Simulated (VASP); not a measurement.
# PbS in VASP: how settings move the PBE single point

The PBE single point of PbS, database structure, under -5.7 % strain along z alone is repeated with altered inputs. Which of them can be trusted?

The runs shown are made with VASP 6.6.1. PAW datasets, plane waves. No spin polarisation and no zero-point or thermal motion.

## (1) The cell

The cell comes from an earlier relaxation with r2SCAN+rVV10 in another program, then strained, with the atoms relaxed again.

Near Pb stand 6 S at 2.91–2.92 Å; near S stand 6 Pb at 2.91–2.92 Å.

The structure in full:

```xyz
2
Lattice="2.1005 1.2127 3.2350 -2.1005 1.2127 3.2350 0.0000 -2.4255 3.2350" Properties=species:S:1:pos:R:3 pbc="T T T"
Pb    0.0000    0.0000    9.4914
S     0.0000    0.0000    4.6353
```

## (2) Reference

The input, INCAR:

```
ENCUT = 520.000000
SIGMA = 0.020000
EDIFF = 1.00e-07
GGA = PE
PREC = Accurate
IBRION = -1
ISIF = 2
ISMEAR = -1
NBANDS = 17
NELM = 120
NSW = 0
LASPH = .TRUE.
LCHARG = .TRUE.
LELF = .TRUE.
LWAVE = .FALSE.
LREAL = .FALSE.
```

The input, KPOINTS:

```
KPOINTS created by Atomic Simulation Environment
0
Gamma
8 8 8
0 0 0
```

The input, POSCAR:

```
Pb S
 1.0000000000000000
     2.1005109573003633    1.2127305665719976    3.2350120170895811
    -2.1005109573003633    1.2127305665719976    3.2350120170895811
     0.0000000000000000   -2.4254611333273726    3.2350120170208374
 Pb  S
   1   1
Cartesian
  0.0000000000000002 -0.0000000001793406  9.4913841992705876
 -0.0000000000000001 -0.0000000000875838  4.6352791845540775
```

A file KPOINTS_OPT adds named points for the levels; it doesn't enter the self-consistent loop.

Potentials: the recommended PBE PAW datasets, 20 valence electrons.

Launch:

```sh
> mpirun -np 1 vasp_std
```

The closing lines of the self-consistent loop in OSZICAR:

```text
DAV:  12    -0.867673277999E+01   -0.75497E-06   -0.44384E-06  2744   0.170E-02    0.273E-03
DAV:  13    -0.867673292580E+01   -0.14581E-06   -0.11955E-07  2593   0.359E-03    0.543E-04
DAV:  14    -0.867673297319E+01   -0.47386E-07   -0.43615E-08  1928   0.170E-03
   1 F= -.86767330E+01 E0= -.86766557E+01  d E =-.154460E-03
```

Wall time 52 s (1 MPI rank of Intel Xeon Platinum 8488C, shared host); peak memory 0.23 GiB.

It gives: energy (σ→0) -8.6767 eV, pressure 5.73 GPa, gap on the mesh -0.24 eV.

## (3) Altered input 1

INCAR: that of step 2 with these lines changed.

```diff
@@ -12,5 +12,5 @@
 LASPH = .TRUE.
-LCHARG = .TRUE.
-LELF = .TRUE.
+LCHARG = .FALSE.
 LWAVE = .FALSE.
 LREAL = .FALSE.
+ADDGRID = .TRUE.
```

KPOINTS is that of step 2.

POSCAR is that of step 2.

Launch:

```sh
> mpirun -np 1 vasp_std
```

Standard output, without the iteration lines:

```text
POSCAR found type information on POSCAR PbS
 POSCAR found :  2 types and       2 ions
 LDA part: xc-table for (Slater+PW92), standard interpolation
 POSCAR, INCAR and KPOINTS ok, starting setup
 FFT: planning ... GRIDC
 FFT: planning ... GRID_SOFT
 FFT: planning ... GRID
 WAVECAR not read
 entering main loop
```

OSZICAR:

```text
N       E                     dE             d eps       ncg     rms          rms(c)
DAV:   1     0.156566386108E+03    0.15657E+03   -0.94976E+03  2210   0.130E+03
DAV:   2     0.310470032885E+01   -0.15346E+03   -0.14777E+03  2323   0.318E+02
DAV:   3    -0.882351739156E+01   -0.11928E+02   -0.11840E+02  2888   0.926E+01
DAV:   4    -0.911160710928E+01   -0.28809E+00   -0.28780E+00  2775   0.155E+01
DAV:   5    -0.912185925056E+01   -0.10252E-01   -0.10251E-01  3322   0.290E+00    0.510E+00
DAV:   6    -0.867496948179E+01    0.44689E+00   -0.12233E+00  3465   0.801E+00    0.360E+00
DAV:   7    -0.867379644950E+01    0.11730E-02   -0.14162E-01  2698   0.194E+00    0.195E+00
DAV:   8    -0.867681247913E+01   -0.30160E-02   -0.14113E-02  2744   0.133E+00    0.122E-01
DAV:   9    -0.867659123015E+01    0.22125E-03   -0.22802E-03  3514   0.443E-01    0.934E-02
DAV:  10    -0.867672005077E+01   -0.12882E-03   -0.29009E-04  2488   0.124E-01    0.461E-02
DAV:  11    -0.867672945475E+01   -0.94040E-05   -0.72473E-05  3250   0.945E-02    0.253E-02
DAV:  12    -0.867673021096E+01   -0.75621E-06   -0.44384E-06  2744   0.170E-02    0.274E-03
DAV:  13    -0.867673035601E+01   -0.14505E-06   -0.11955E-07  2593   0.359E-03    0.556E-04
DAV:  14    -0.867673040369E+01   -0.47680E-07   -0.43616E-08  1928   0.170E-03
   1 F= -.86767304E+01 E0= -.86766532E+01  d E =-.154460E-03
```

Parts of OUTCAR:

```text
k-points           NKPTS =     65   k-points in BZ     NKDIM =     65   number of bands    NBANDS=     17

   NELECT =      20.0000    total number of electrons

   dimension x,y,z NGX =    30 NGY =   30 NGZ =   30
   dimension x,y,z NGXF=    60 NGYF=   60 NGZF=   60

  energy-cutoff  :      520.00
  volume of cell :       49.44
      direct lattice vectors                 reciprocal lattice vectors
     2.100510957  1.212730567  3.235012017     0.238037321  0.137430911  0.103039288
    -2.100510957  1.212730567  3.235012017    -0.238037321  0.137430911  0.103039288
     0.000000000 -2.425461133  3.235012017     0.000000000 -0.274861822  0.103039288

 k-points in reciprocal lattice and weights: KPOINTS created by Atomic Simulation Env
   0.00000000  0.00000000  0.00000000       0.002
   0.12500000  0.00000000 -0.00000000       0.012
   0.25000000  0.00000000 -0.00000000       0.012
   0.37500000 -0.00000000 -0.00000000       0.012
   0.50000000  0.00000000 -0.00000000       0.006
   0.12500000  0.12500000 -0.00000000       0.012
   0.25000000  0.12500000 -0.00000000       0.023
   0.37500000  0.12500000 -0.00000000       0.023
[... 57 more k-points ...]

 E-fermi :   6.7055

 k-point     1 :       0.0000    0.0000    0.0000
  band No.  band energies     occupation
      1     -10.3925      2.00000
      2     -10.3925      2.00000
      3     -10.3843      2.00000
      4     -10.3591      2.00000
      5     -10.3591      2.00000
      6      -7.5450      2.00000
      7       0.5817      2.00000
      8       3.9647      2.00000
      9       3.9647      2.00000
     10       4.3916      2.00000
     11      11.8865      0.00000
     12      11.9493      0.00000
     13      11.9493      0.00000
     14      12.8825      0.00000
     15      12.8825      0.00000
     16      13.7143      0.00000
     17      15.1228      0.00000

 k-point     2 :       0.1250    0.0000   -0.0000
  band No.  band energies     occupation
      1     -10.3949      2.00000
      2     -10.3906      2.00000
      3     -10.3786      2.00000
      4     -10.3617      2.00000
      5     -10.3561      2.00000
      6      -7.4033      2.00000
      7       0.0115      2.00000
      8       4.0265      2.00000
      9       4.3300      2.00000
     10       4.5115      2.00000
     11      10.5512      0.00000
     12      11.0581      0.00000
     13      11.1354      0.00000
     14      13.1854      0.00000
     15      13.2600      0.00000
     16      13.9831      0.00000
     17      16.2570      0.00000

[... the tables of k-points 3 to 65 left out ...]

  Total        1.5800811      1.5800811      2.1429950      0.0000000     -0.0000000      0.0000000
  in kB       51.2004203     51.2004203     69.4408950      0.0000000     -0.0000000      0.0000000
  external PRESSURE =      57.2805786 kB  Pullay stress =       0.0000000 kB

 POSITION                                       TOTAL-FORCE (eV/Angst)
 -----------------------------------------------------------------------------------
      0.00000     -0.00000      9.49138         0.000000      0.000000     -0.004939
      0.00000     -0.00000      4.63528         0.000000     -0.000000      0.004939
 -----------------------------------------------------------------------------------
    total drift:                                0.000000     -0.000000      0.000008

  FREE ENERGIE OF THE ION-ELECTRON SYSTEM (eV)
  ---------------------------------------------------
  free  energy   TOTEN  =        -8.6767304037 eV

  energy  without entropy=       -8.6765759433  energy(sigma->0) =       -8.67665317
```

Wall time 40 s (1 MPI rank of Intel Xeon Platinum 8488C, shared host); peak memory 0.3 GiB.

Changed: ADDGRID = .TRUE.. VASP runs to the end. Against the reference the energy moves by less than 0.1 meV/atom.

## (4) Altered input 2

The input, INCAR:

```
ENCUT = 520.000000
EDIFF = 1.00e-07
GGA = PE
PREC = Accurate
IBRION = -1
ISIF = 2
NBANDS = 17
NSW = 0
LASPH = .TRUE.
LCHARG = .FALSE.
LWAVE = .FALSE.
LREAL = .FALSE.
ISMEAR = -4
SIGMA = 0.05
AMIX = 0.2
BMIX = 0.0001
NELM = 95
```

KPOINTS is that of step 2.

POSCAR is that of step 2.

Launch:

```sh
> mpirun -np 1 vasp_std
```

Printed to the terminal (iteration lines stand in OSZICAR):

```text
POSCAR found type information on POSCAR PbS
 POSCAR found :  2 types and       2 ions
 LDA part: xc-table for (Slater+PW92), standard interpolation
 POSCAR, INCAR and KPOINTS ok, starting setup
 FFT: planning ... GRIDC
 FFT: planning ... GRID_SOFT
 FFT: planning ... GRID
 WAVECAR not read
 entering main loop
 -----------------------------------------------------------------------------
|                                                                             |
|           W    W    AA    RRRRR   N    N  II  N    N   GGGG   !!!           |
|           W    W   A  A   R    R  NN   N  II  NN   N  G    G  !!!           |
|           W    W  A    A  R    R  N N  N  II  N N  N  G       !!!           |
|           W WW W  AAAAAA  RRRRR   N  N N  II  N  N N  G  GGG   !            |
|           WW  WW  A    A  R   R   N   NN  II  N   NN  G    G                |
|           W    W  A    A  R    R  N    N  II  N    N   GGGG   !!!           |
|                                                                             |
|     Tetrahedron method does not include variations of the Fermi             |
|     occupations, so forces and stress will be inaccurate. We suggest        |
|     using a different smearing scheme ISMEAR = 1 or 2 for metals in         |
|     relaxations.                                                            |
|                                                                             |
 -----------------------------------------------------------------------------
```

OSZICAR:

```text
N       E                     dE             d eps       ncg     rms          rms(c)
DAV:   1     0.156667764803E+03    0.15667E+03   -0.94976E+03  2210   0.130E+03
DAV:   2     0.310627329552E+01   -0.15356E+03   -0.14845E+03  2323   0.319E+02
DAV:   3    -0.882351783728E+01   -0.11930E+02   -0.11843E+02  2888   0.926E+01
DAV:   4    -0.911160754184E+01   -0.28809E+00   -0.28780E+00  2775   0.155E+01
DAV:   5    -0.912185967903E+01   -0.10252E-01   -0.10251E-01  3322   0.290E+00    0.510E+00
DAV:   6    -0.876491973756E+01    0.35694E+00   -0.48384E-01  3490   0.523E+00    0.420E+00
DAV:   7    -0.867177189163E+01    0.93148E-01   -0.54181E-01  3341   0.445E+00    0.291E+00
DAV:   8    -0.868166106582E+01   -0.98892E-02   -0.86806E-02  3248   0.312E+00    0.317E-01
DAV:   9    -0.867551095952E+01    0.61501E-02   -0.26618E-02  3389   0.133E+00    0.993E-02
DAV:  10    -0.867567366340E+01   -0.16270E-03   -0.21553E-03  2540   0.363E-01    0.102E-01
DAV:  11    -0.867567203785E+01    0.16256E-05   -0.13086E-04  3188   0.796E-02    0.376E-02
DAV:  12    -0.867565422431E+01    0.17814E-04   -0.92557E-05  3465   0.886E-02    0.142E-02
DAV:  13    -0.867565653838E+01   -0.23141E-05   -0.14582E-05  2855   0.392E-02    0.405E-03
DAV:  14    -0.867565658576E+01   -0.47381E-07   -0.71671E-07  2727   0.644E-03
   1 F= -.86756566E+01 E0= -.86756566E+01  d E =0.000000E+00
```

From OUTCAR:

```text
k-points           NKPTS =     65   k-points in BZ     NKDIM =     65   number of bands    NBANDS=     17

   NELECT =      20.0000    total number of electrons

   dimension x,y,z NGX =    30 NGY =   30 NGZ =   30
   dimension x,y,z NGXF=    60 NGYF=   60 NGZF=   60

  energy-cutoff  :      520.00
  volume of cell :       49.44
      direct lattice vectors                 reciprocal lattice vectors
     2.100510957  1.212730567  3.235012017     0.238037321  0.137430911  0.103039288
    -2.100510957  1.212730567  3.235012017    -0.238037321  0.137430911  0.103039288
     0.000000000 -2.425461133  3.235012017     0.000000000 -0.274861822  0.103039288

 k-points in reciprocal lattice and weights: KPOINTS created by Atomic Simulation Env
   0.00000000  0.00000000  0.00000000       0.002
   0.12500000  0.00000000 -0.00000000       0.012
   0.25000000  0.00000000 -0.00000000       0.012
   0.37500000 -0.00000000 -0.00000000       0.012
   0.50000000  0.00000000 -0.00000000       0.006
   0.12500000  0.12500000 -0.00000000       0.012
   0.25000000  0.12500000 -0.00000000       0.023
   0.37500000  0.12500000 -0.00000000       0.023
[... 57 more k-points ...]

 E-fermi :   6.5948

 k-point     1 :       0.0000    0.0000    0.0000
  band No.  band energies     occupation
      1     -10.3909      2.00000
      2     -10.3909      2.00000
      3     -10.3832      2.00000
      4     -10.3567      2.00000
      5     -10.3567      2.00000
      6      -7.5429      2.00000
      7       0.5834      2.00000
      8       3.9670      2.00000
      9       3.9670      2.00000
     10       4.3937      2.00000
     11      11.8866      0.00000
     12      11.9506      0.00000
     13      11.9506      0.00000
     14      12.8835      0.00000
     15      12.8835      0.00000
     16      13.7154      0.00000
     17      15.1241      0.00000

 k-point     2 :       0.1250    0.0000   -0.0000
  band No.  band energies     occupation
      1     -10.3934      2.00000
      2     -10.3892      2.00000
      3     -10.3773      2.00000
      4     -10.3594      2.00000
      5     -10.3537      2.00000
      6      -7.4011      2.00000
      7       0.0132      2.00000
      8       4.0288      2.00000
      9       4.3322      2.00000
     10       4.5137      2.00000
     11      10.5523      0.00000
     12      11.0594      0.00000
     13      11.1360      0.00000
     14      13.1865      0.00000
     15      13.2610      0.00000
     16      13.9841      0.00000
     17      16.2583      0.00000

[... the tables of k-points 3 to 65 left out ...]

  Total        1.5804732      1.5804732      2.1806570      0.0000000     -0.0000000      0.0000000
  in kB       51.2131285     51.2131285     70.6612817      0.0000000     -0.0000000      0.0000000
  external PRESSURE =      57.6958462 kB  Pullay stress =       0.0000000 kB

 POSITION                                       TOTAL-FORCE (eV/Angst)
 -----------------------------------------------------------------------------------
      0.00000     -0.00000      9.49138         0.000000      0.000000     -0.002655
      0.00000     -0.00000      4.63528         0.000000     -0.000000      0.002655
 -----------------------------------------------------------------------------------
    total drift:                                0.000000     -0.000000      0.000242

  FREE ENERGIE OF THE ION-ELECTRON SYSTEM (eV)
  ---------------------------------------------------
  free  energy   TOTEN  =        -8.6756565858 eV

  energy  without entropy=       -8.6756565858  energy(sigma->0) =       -8.67565659
```

Run time: 52 s. Hardware: 1 MPI rank of Intel Xeon Platinum 8488C, shared host; peak memory 0.2 GiB.

Changed: ISMEAR = -4, SIGMA = 0.05, AMIX = 0.2, BMIX = 0.0001, NELM = 95. VASP runs to the end. Against the reference the energy moves by +0.5 meV/atom.

## (5) Altered input 3

INCAR: that of step 2 with these lines changed.

```diff
@@ -12,5 +12,5 @@
 LASPH = .TRUE.
-LCHARG = .TRUE.
-LELF = .TRUE.
+LCHARG = .FALSE.
 LWAVE = .FALSE.
 LREAL = .FALSE.
+ISYM = 1
```

KPOINTS is that of step 2.

POSCAR is that of step 2.

Launch:

```sh
> mpirun -np 1 vasp_std
```

Standard output, without the iteration lines:

```text
POSCAR found type information on POSCAR PbS
 POSCAR found :  2 types and       2 ions
 LDA part: xc-table for (Slater+PW92), standard interpolation
 POSCAR, INCAR and KPOINTS ok, starting setup
 FFT: planning ... GRIDC
 FFT: planning ... GRID_SOFT
 FFT: planning ... GRID
 WAVECAR not read
 entering main loop
```

OSZICAR:

```text
N       E                     dE             d eps       ncg     rms          rms(c)
DAV:   1     0.156566385396E+03    0.15657E+03   -0.94976E+03  2210   0.130E+03
DAV:   2     0.310469943834E+01   -0.15346E+03   -0.14777E+03  2323   0.318E+02
DAV:   3    -0.882351835592E+01   -0.11928E+02   -0.11840E+02  2888   0.926E+01
DAV:   4    -0.911160807728E+01   -0.28809E+00   -0.28780E+00  2775   0.155E+01
DAV:   5    -0.912186021801E+01   -0.10252E-01   -0.10251E-01  3322   0.290E+00    0.510E+00
DAV:   6    -0.867497198708E+01    0.44689E+00   -0.12233E+00  3465   0.801E+00    0.360E+00
DAV:   7    -0.867379901654E+01    0.11730E-02   -0.14162E-01  2698   0.194E+00    0.195E+00
DAV:   8    -0.867681504815E+01   -0.30160E-02   -0.14113E-02  2744   0.133E+00    0.122E-01
DAV:   9    -0.867659379986E+01    0.22125E-03   -0.22802E-03  3514   0.443E-01    0.934E-02
DAV:  10    -0.867672261937E+01   -0.12882E-03   -0.29009E-04  2488   0.124E-01    0.461E-02
DAV:  11    -0.867673202502E+01   -0.94057E-05   -0.72473E-05  3250   0.945E-02    0.253E-02
DAV:  12    -0.867673277998E+01   -0.75496E-06   -0.44384E-06  2744   0.170E-02    0.273E-03
DAV:  13    -0.867673292577E+01   -0.14578E-06   -0.11955E-07  2593   0.359E-03    0.543E-04
DAV:  14    -0.867673297435E+01   -0.48580E-07   -0.43618E-08  1928   0.170E-03
   1 F= -.86767330E+01 E0= -.86766557E+01  d E =-.154460E-03
```

OUTCAR, selected sections:

```text
k-points           NKPTS =     65   k-points in BZ     NKDIM =     65   number of bands    NBANDS=     17

   NELECT =      20.0000    total number of electrons

   dimension x,y,z NGX =    30 NGY =   30 NGZ =   30
   dimension x,y,z NGXF=    60 NGYF=   60 NGZF=   60

  energy-cutoff  :      520.00
  volume of cell :       49.44
      direct lattice vectors                 reciprocal lattice vectors
     2.100510957  1.212730567  3.235012017     0.238037321  0.137430911  0.103039288
    -2.100510957  1.212730567  3.235012017    -0.238037321  0.137430911  0.103039288
     0.000000000 -2.425461133  3.235012017     0.000000000 -0.274861822  0.103039288

 k-points in reciprocal lattice and weights: KPOINTS created by Atomic Simulation Env
   0.00000000  0.00000000  0.00000000       0.002
   0.12500000  0.00000000 -0.00000000       0.012
   0.25000000  0.00000000 -0.00000000       0.012
   0.37500000 -0.00000000 -0.00000000       0.012
   0.50000000  0.00000000 -0.00000000       0.006
   0.12500000  0.12500000 -0.00000000       0.012
   0.25000000  0.12500000 -0.00000000       0.023
   0.37500000  0.12500000 -0.00000000       0.023
[... 57 more k-points ...]

 E-fermi :   6.7055

 k-point     1 :       0.0000    0.0000    0.0000
  band No.  band energies     occupation
      1     -10.3925      2.00000
      2     -10.3925      2.00000
      3     -10.3843      2.00000
      4     -10.3591      2.00000
      5     -10.3591      2.00000
      6      -7.5450      2.00000
      7       0.5817      2.00000
      8       3.9647      2.00000
      9       3.9647      2.00000
     10       4.3916      2.00000
     11      11.8865      0.00000
     12      11.9493      0.00000
     13      11.9493      0.00000
     14      12.8825      0.00000
     15      12.8825      0.00000
     16      13.7143      0.00000
     17      15.1228      0.00000

 k-point     2 :       0.1250    0.0000   -0.0000
  band No.  band energies     occupation
      1     -10.3949      2.00000
      2     -10.3906      2.00000
      3     -10.3786      2.00000
      4     -10.3617      2.00000
      5     -10.3561      2.00000
      6      -7.4033      2.00000
      7       0.0115      2.00000
      8       4.0265      2.00000
      9       4.3300      2.00000
     10       4.5115      2.00000
     11      10.5512      0.00000
     12      11.0581      0.00000
     13      11.1354      0.00000
     14      13.1854      0.00000
     15      13.2600      0.00000
     16      13.9831      0.00000
     17      16.2570      0.00000

[... the tables of k-points 3 to 65 left out ...]

  Total        1.5799813      1.5799813      2.1431020      0.0000000     -0.0000000      0.0000000
  in kB       51.1971879     51.1971879     69.4443619      0.0000000     -0.0000000      0.0000000
  external PRESSURE =      57.2795792 kB  Pullay stress =       0.0000000 kB

 POSITION                                       TOTAL-FORCE (eV/Angst)
 -----------------------------------------------------------------------------------
      0.00000     -0.00000      9.49138         0.000000      0.000000     -0.004810
      0.00000     -0.00000      4.63528         0.000000     -0.000000      0.004810
 -----------------------------------------------------------------------------------
    total drift:                                0.000000     -0.000000      0.000226

  FREE ENERGIE OF THE ION-ELECTRON SYSTEM (eV)
  ---------------------------------------------------
  free  energy   TOTEN  =        -8.6767329743 eV

  energy  without entropy=       -8.6765785140  energy(sigma->0) =       -8.67665574
```

It took 41 s on 1 MPI rank of Intel Xeon Platinum 8488C, shared host; peak memory 0.2 GiB.

Changed: ISYM = 1. The run ends normally. Against the reference the energy moves by less than 0.1 meV/atom.

(Continued in part 2 of 2.)
